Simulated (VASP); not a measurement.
# K15Pd8C16 (a cell with a defect) (V_K hop (4.2 A)) in VASP: single point with PBEsol

Aim: the single point of K15Pd8C16 (a cell with a defect) (V_K hop (4.2 A)) with PBEsol.

Everything below comes from runs of VASP 6.6.1. Logs are shortened: lines on timing, memory, paths and dates and some standing lists are left out, and cuts for length are marked.

## 1. The cell of the first run

The cell holds a defect, 39 atoms: a = 10.174 Å, b = 10.174 Å, c = 10.454 Å, α = 90.00°, β = 90.00°, γ = 120.00°.

## 2. Single point, PBEsol

INCAR reads:

```
SYSTEM = K15Pd8C16
PREC = Accurate
ENCUT = 520
EDIFF = 1E-6
ISMEAR = 0
SIGMA = 0.01
LREAL = Auto
LASPH = .True.
NELM = 100
ALGO = Normal
ISIF = 2
LWAVE = .False.
LCHARG = .False.
GGA = PS
NBANDS = 164
NELECT = 280.0
KPAR = 2
NCORE = 2
```

KPOINTS reads:

```
Automatic mesh
0
Gamma
  2 2 2
  0.5 0.5 0.5
```

POSCAR reads:

```
K15Pd8C16
1.0
   10.1738759300     -0.0000000600      0.0000000000
   -5.0869379100      8.8108350400      0.0000000000
    0.0000000000      0.0000000000     10.4544920700
K Pd C
15 8 16
Direct
    0.3270922800      0.1726669200      0.3881199700
    0.1665411800      0.3330676200      0.1476301600
    0.3202298200      0.1797641800      0.8471256100
    0.3270455000      0.6536609200      0.3879706300
    0.1735328800      0.8364434400      0.1449486100
    0.3196914800      0.6390705600      0.8474396500
    0.1662296100      0.8323976300      0.6504998300
    0.8460015900      0.1724530600      0.3882110900
    0.6633967300      0.3263723600      0.1451157200
    0.8600096600      0.1798023300      0.8472334800
    0.6675731100      0.3342677500      0.6505111900
    0.8333748500      0.6659972000      0.3775428200
    0.6631078900      0.8363936100      0.1450931000
    0.8336861700      0.6668565500      0.8800353800
    0.6668447400      0.8325124500      0.6506053600
   -0.0007585400     -0.0017448000      0.0219280800
   -0.0029711400     -0.0067336300      0.5222184300
   -0.0011064300      0.5008243500      0.0220620000
   -0.0025716000      0.5022031700      0.5223730500
    0.5000130700     -0.0004675400     -0.0166062900
    0.5001877900     -0.0001708100      0.4847333300
    0.5019672800      0.5006280900      0.0220891100
    0.5057416400      0.5024314800      0.5223944000
   -0.0004049200     -0.0013774700      0.3321945400
    0.0011461800      0.0018376300      0.2120454400
   -0.0059094900     -0.0121343300      0.8322224200
   -0.0062703600     -0.0132814800      0.7122738700
   -0.0005148500      0.4997648100      0.3323000900
    0.0013484800      0.4986342800      0.2121464600
   -0.0065450000      0.5059364300      0.8323119100
   -0.0057405500      0.5057110900      0.7123614300
    0.4997825400     -0.0010152000      0.2943202800
    0.5001664000      0.0002029600      0.1741787800
    0.4999776500     -0.0009991900      0.7944156600
    0.5004681100      0.0004648700      0.6742172300
    0.5009807700      0.5000732300      0.3323275800
    0.4973556600      0.4982500600      0.2121816600
    0.5128468900      0.5060587200      0.8323539800
    0.5123241900      0.5056661300      0.7124018000
```

Potentials or basis: VASP PAW PBE potentials, release 64 (K_sv, Pd, C).

On the command line:

```console
cat potpaw_PBE.64/K_sv/POTCAR potpaw_PBE.64/Pd/POTCAR potpaw_PBE.64/C/POTCAR > POTCAR
mpirun -np 4 vasp_std > vasp.out
```

OUTCAR:

```text
SYSTEM = K15Pd8C16
   PREC = Accurate
   ENCUT = 520
   EDIFF = 1E-6
   ISMEAR = 0
   LREAL = Auto
   LASPH = .True.
   NELM = 100
   ISIF = 2
   GGA = PS
   NELECT = 280.0

 ion  position               nearest neighbor table
   1  0.327  0.173  0.388-  21 3.21  23 3.23  17 3.23   2 3.78
   2  0.167  0.333  0.148-  16 3.23  18 3.23  22 3.23   4 3.78   8 3.78   1 3.78
   3  0.320  0.180  0.847-  26 2.89  38 2.89  16 3.37  22 3.37  20 3.48  11 3.69   7 3.69
   4  0.327  0.654  0.388-  21 3.21  19 3.23  23 3.23   2 3.78
   5  0.174  0.836  0.145-  33 2.89  18 3.22  16 3.23  20 3.34
   6  0.320  0.639  0.847-  38 2.89  30 2.89  22 3.37  18 3.37  20 3.48   7 3.69  15 3.69
   7  0.166  0.832  0.650-  17 3.20  19 3.20  21 3.41   6 3.69   3 3.69  14 3.79
   8  0.846  0.172  0.388-  21 3.21  19 3.23  17 3.23   2 3.78
   9  0.663  0.326  0.145-  33 2.89  18 3.22  22 3.23  20 3.34
  10  0.860  0.180  0.847-  26 2.89  30 2.89  16 3.37  18 3.37  20 3.48  11 3.69  15 3.69
  11  0.668  0.334  0.651-  19 3.20  23 3.20  21 3.42  10 3.69   3 3.69  14 3.79
  12  0.833  0.666  0.378-  17 3.26  23 3.26  19 3.26
  13  0.663  0.836  0.145-  33 2.89  22 3.23  16 3.23  20 3.33
  14  0.834  0.667  0.880-  30 2.87  38 2.87  26 2.87  18 3.27  16 3.28  22 3.28  15 3.79   7 3.79
                            11 3.79
  15  0.667  0.833  0.651-  23 3.20  17 3.20  21 3.42  10 3.69   6 3.69  14 3.79
  16  0.999  0.998  0.022-  26 1.99  25 1.99   5 3.23   2 3.23  13 3.23  14 3.28  10 3.37   3 3.37
[... 14 lines left out ...]
  26  0.994  0.988  0.832-  27 1.25  16 1.99  14 2.87  10 2.89   3 2.89
  27  0.994  0.987  0.712-  26 1.25  17 1.99
  28  0.999  0.500  0.332-  29 1.26  19 1.99
  29  0.001  0.499  0.212-  28 1.26  18 1.99
  30  0.993  0.506  0.832-  31 1.25  18 1.99  14 2.87  10 2.89   6 2.89
  31  0.994  0.506  0.712-  30 1.25  19 1.99
  32  0.500  0.999  0.294-  33 1.26  21 1.99
  33  0.500  0.000  0.174-  32 1.26  20 1.99   9 2.89   5 2.89  13 2.89
  34  0.500  0.999  0.794-  35 1.26  20 1.98
  35  0.500  0.000  0.674-  34 1.26  21 1.98
  36  0.501  0.500  0.332-  37 1.26  23 1.99
  37  0.497  0.498  0.212-  36 1.26  22 1.99
  38  0.513  0.506  0.832-  39 1.25  22 1.99  14 2.87   6 2.89   3 2.89
  39  0.512  0.506  0.712-  38 1.25  23 1.99

  LATTYP: Found a hexagonal cell.
 ALAT       =    10.1738759300
 C/A-ratio  =     1.0275820289

  Lattice vectors:

 A1 = (  10.1738759300,  -0.0000000600,   0.0000000000)
 A2 = (  -5.0869379100,   8.8108350400,   0.0000000000)
 A3 = (   0.0000000000,   0.0000000000,  10.4544920700)

Analysis of symmetry for initial positions (statically):
=====================================================================
 Subroutine PRICEL returns:
 Original cell was already a primitive cell.

 Routine SETGRP: Setting up the symmetry group for a
 hexagonal supercell.

 Subroutine GETGRP returns: Found  1 space group operations
 (whereof  1 operations were pure point group operations)
 out of a pool of 24 trial point group operations.

The static configuration has the point symmetry C_1 .

Analysis of symmetry for dynamics (positions and initial velocities):
=====================================================================
 Subroutine PRICEL returns:
 Original cell was already a primitive cell.

 Routine SETGRP: Setting up the symmetry group for a
 hexagonal supercell.

 Subroutine GETGRP returns: Found  1 space group operations
 (whereof  1 operations were pure point group operations)
 out of a pool of 24 trial point group operations.

The dynamic configuration has the point symmetry C_1 .

 Subroutine INISYM returns: Found  1 space group operations
 (whereof  1 operations are pure point group operations),
 and found     1 'primitive' translations

----------------------------------------------------------------------------------------

                                     Primitive cell

  volume of cell :     937.1442

  direct lattice vectors                    reciprocal lattice vectors
    10.173875930 -0.000000060  0.000000000     0.098290957  0.056748310  0.000000000
    -5.086937910  8.810835040  0.000000000     0.000000001  0.113496621  0.000000000
     0.000000000  0.000000000 10.454492070     0.000000000  0.000000000  0.095652662

  length of vectors
    10.173875930 10.173875928 10.454492070     0.113496621  0.113496621  0.095652662

  position of ions in fractional coordinates (direct lattice)
     0.327092280  0.172666920  0.388119970
     0.166541180  0.333067620  0.147630160
     0.320229820  0.179764180  0.847125610
[... 89 lines left out ...]
  Cartesian coordinates                     Fractional coordinates (reciprocal lattice)
     0.049145479  0.028374155  0.000000000     0.500000000  0.000000000  0.000000000
     0.000000000  0.056748310  0.000000000     0.000000000  0.500000000  0.000000000
     0.000000000  0.000000000  0.047826331     0.000000000  0.000000000  0.500000000

  Length of vectors
     0.056748310  0.056748310  0.047826331

  Shift w.r.t. Gamma in fractional coordinates (k-lattice)
     0.500000000  0.500000000  0.500000000

 Subroutine IBZKPT returns following result:
 ===========================================

 Found     12 irreducible k-points:

 Following reciprocal coordinates:
            Coordinates               Weight
  0.250000  0.250000  0.250000      2.000000
 -0.250000  0.500000  0.250000      2.000000
  0.500000  0.250000  0.250000      2.000000
 -0.250000 -0.250000  0.250000      2.000000
  0.250000  0.500000  0.250000      2.000000
  0.500000 -0.250000  0.250000      2.000000
 -0.250000  0.250000  0.250000      2.000000
 -0.250000  0.000000  0.250000      2.000000
 -0.000000 -0.250000  0.250000      2.000000
  0.250000 -0.250000  0.250000      2.000000
  0.250000  0.000000  0.250000      2.000000
  0.000000  0.250000  0.250000      2.000000
   k-points           NKPTS =     12   k-points in BZ     NKDIM =     12   number of bands    NBANDS=    164
   number of dos      NEDOS =    301   number of ions     NIONS =     39
   total plane-waves  NPLWV = 512000
   dimension x,y,z NGX =    80 NGY =   80 NGZ =   80
   dimension x,y,z NGXF=   160 NGYF=  160 NGZF=  160
   ions per type =              15   8  16
   NGX,Y,Z   is equivalent  to a cutoff of  13.07, 13.07, 12.72 a.u.
   NGXF,Y,Z  is equivalent  to a cutoff of  26.14, 26.14, 25.44 a.u.
 SYSTEM =  K15Pd8C16
   PREC   = accura    normal or accurate (medium, high low for compatibility)
   ISTART =      0    job   : 0-new  1-cont  2-samecut
   ICHARG =      2    charge: 1-file 2-atom 10-const
   ISPIN  =      1    spin polarized calculation?
   LNONCOLLINEAR =      F non collinear calculations
   LSORBIT =      F    spin-orbit coupling
   LASPH  =      T    aspherical Exc in radial PAW
   ENCUT  =  520.0 eV  38.22 Ry    6.18 a.u.  18.92 18.92 19.44*2*pi/ulx,y,z
   NELM   =    100;   NELMIN=  2; NELMDL= -5     # of ELM steps
   EDIFF  = 0.1E-05   stopping-criterion for ELM
   LREAL  =      T    real-space projection
   EDIFFG = 0.1E-04   stopping-criterion for IOM
   NSW    =      0    number of steps for IOM
   IBRION =     -1    ionic relax: 0-MD 1-quasi-New 2-CG
   NFREE  =      0    steps in history (QN), initial steepest desc. (CG)
   ISIF   =      2    stress and relaxation
   ISYM   =      2    0-nonsym 1-usesym 2-fastsym
   POTIM  = 0.5000    time-step for ionic-motion
   TEBEG  =    0.0;   TEEND  =   0.0 temperature during run
   PSTRESS=    0.0 pullay stress
   NELECT =     280.0000    total number of electrons
   NUPDOWN=      -1.0000    fix difference up-down
   EMIN   =  10.00;   EMAX   =-10.00  energy-range for DOS
   EFERMI =   0.00;   METHOD = LEGACY
   ISMEAR =     0;   SIGMA  =   0.01  broadening in eV -4-tet -1-fermi 0-gaus
   EFERMI_NEDOS =   21; number of points for ismear=-14 and -15
   IALGO  =     38    algorithm
   IMIX   =      4    mixing-type and parameters
     AMIX     =   0.40;   BMIX     =  1.00
     AMIX_MAG =   1.60;   BMIX_MAG =  1.00
  volume/ion in A,a.u.               =      24.03       162.16
  Fermi-wavevector in a.u.,A,eV,Ry     =   1.094440  2.068192 16.297049  1.197799
  Thomas-Fermi vector in A             =   2.230745
   LORBIT       =      0    0 simple, 1 ext, 2 COOP (PROOUT), +10 PAW based schemes
   GGA     = PS    functional components
   LHFCALC =     F    Hartree Fock is set to
   AEXX    =    0.0000 exact exchange contribution
   IVDW    =     0    specifies the selected vdW correction
   LEPSILON=     F    determine dielectric tensor
   LRPA    =     F    only Hartree local field effects (RPA)
 non-spin polarized calculation
 Gauss-broadening in eV      SIGMA  =   0.01
  energy-cutoff  :      520.00
  volume of cell :      937.14
 maximum number of plane-waves:     25264
 NGX is ok and might be reduce to    80
   NGX = 37   NGY = 37   NGZ = 39

 number of electron     279.9999983 magnetization

 Free energy of the ion-electron system (eV)
  ---------------------------------------------------
  ext. energy  EPLUGINS =         0.00000000
  ---------------------------------------------------
  free energy    TOTEN  =      -213.54220968 eV

  energy without entropy =     -213.54220968  energy(sigma->0) =     -213.54220968

 E-fermi :   0.7578     XC(G=0):  -8.2920

 val. band max:        0.6707490682   @ k =  -0.2500   0.2500   0.2500
 cond. band min:       2.7336601076   @ k =   0.2500  -0.2500   0.2500
 fundamental gap:      2.0629110394
 Fermi energy:         0.7577818810

 k-point     1 :       0.2500    0.2500    0.2500
  band No.  band energies     occupation
      1     -28.9230      2.00000
      2     -28.8814      2.00000
      3     -28.8796      2.00000
      4     -28.8781      2.00000
      5     -28.8561      2.00000
      6     -28.8517      2.00000
[... 1849 lines left out ...]
    151       4.0863      0.00000
    152       4.4837      0.00000
 [bands above 152 left out]

------------------------ aborting loop because EDIFF is reached ----------------------------------------

  FORCE on cell =-STRESS in cart. coord.  units (eV):
  Direction    XX          YY          ZZ          XY          YZ          ZX
  --------------------------------------------------------------------------------------
  -------------------------------------------------------------------------------------
  Total        4.6970760      4.7481146     10.0629495      0.0038105     -0.0083961      0.0033505
  in kB        8.0302991      8.1175568     17.2040000      0.0065146     -0.0143543      0.0057281
  external PRESSURE =      11.1172853 kB  Pullay stress =       0.0000000 kB

 VOLUME and BASIS-vectors are now :
 -----------------------------------------------------------------------------
  energy-cutoff  :      520.00
  volume of cell :      937.14
      direct lattice vectors                 reciprocal lattice vectors
    10.173875930 -0.000000060  0.000000000     0.098290957  0.056748310  0.000000000
    -5.086937910  8.810835040  0.000000000     0.000000001  0.113496621  0.000000000
     0.000000000  0.000000000 10.454492070     0.000000000  0.000000000  0.095652662

 POSITION                                       TOTAL-FORCE (eV/Angst)
 -----------------------------------------------------------------------------------
      2.44945      1.52134      4.05760        -0.001872     -0.001873     -0.039482
      0.00007      2.93460      1.54340         0.001418     -0.002958      0.041313
      2.34353      1.58387      8.85627         0.008877     -0.004163     -0.041757
      0.00219      5.75930      4.05604         0.003647      0.002464     -0.039959
     -2.48943      7.36977      1.51536         0.005119      0.007720      0.041801
      0.00159      5.63075      8.85955         0.001113      0.007869     -0.044642
[... 31 lines left out ...]
      2.64335      4.45880      8.70184        -0.053737     -0.030530      1.278498
      2.64003      4.45534      7.44780        -0.039376     -0.018311     -1.281258
 -----------------------------------------------------------------------------------
    total drift:                                0.001318     -0.015891      0.031115

  FREE ENERGIE OF THE ION-ELECTRON SYSTEM (eV)
  ---------------------------------------------------
  free  energy   TOTEN  =      -213.5422096836 eV

  energy  without entropy=     -213.5422096836  energy(sigma->0) =     -213.54220968
```

It took 38 min on 4 MPI ranks of Intel Xeon Platinum 8175M at 2.50GHz (Skylake/Cascade Lake), shared host; peak memory 0.95 GiB.

What came out:

* Free energy: -213.5422 eV
* Largest force: 1.316 eV/Å

Forces in eV/Å, atoms in the order of the input:
```
K   -0.002 -0.002 -0.039
K    0.001 -0.003  0.041
K    0.009 -0.004 -0.042
K    0.004  0.002 -0.040
K    0.005  0.008  0.042
K    0.001  0.008 -0.045
K    0.013  0.009  0.045
K    0.001 -0.003 -0.040
K   -0.001 -0.006  0.039
K   -0.008 -0.005 -0.043
K    0.000 -0.017  0.048
K   -0.001  0.004 -0.051
K   -0.002  0.005  0.041
K   -0.002  0.002 -0.042
K   -0.014  0.007  0.047
Pd   0.002 -0.056 -0.025
Pd  -0.001 -0.025  0.040
Pd  -0.045  0.025 -0.034
Pd  -0.024  0.015  0.030
Pd   0.001  0.001  0.066
Pd  -0.001 -0.003  0.034
Pd   0.046  0.025 -0.033
Pd   0.026  0.013  0.033
C    0.003 -0.015  1.230
C   -0.007 -0.003 -1.243
C   -0.001  0.045  1.276
C    0.000  0.058 -1.290
C    0.003  0.001  1.233
C   -0.022  0.007 -1.232
C    0.058 -0.024  1.279
C    0.033 -0.024 -1.280
C   -0.002  0.020  1.295
C    0.003 -0.026 -1.316
C   -0.004  0.016  1.260
C    0.004 -0.020 -1.276
C    0.000 -0.002  1.230
C    0.017  0.017 -1.236
C   -0.054 -0.031  1.278
C   -0.039 -0.018 -1.281
```

Caveat: the cell carries a net charge on a neutralising background, which shifts energy and pressure; the cell is charged against a uniform background, so pressure and absolute levels hang on convention; the PAW data sets were made with another functional, which shifts forces and pressure a little.
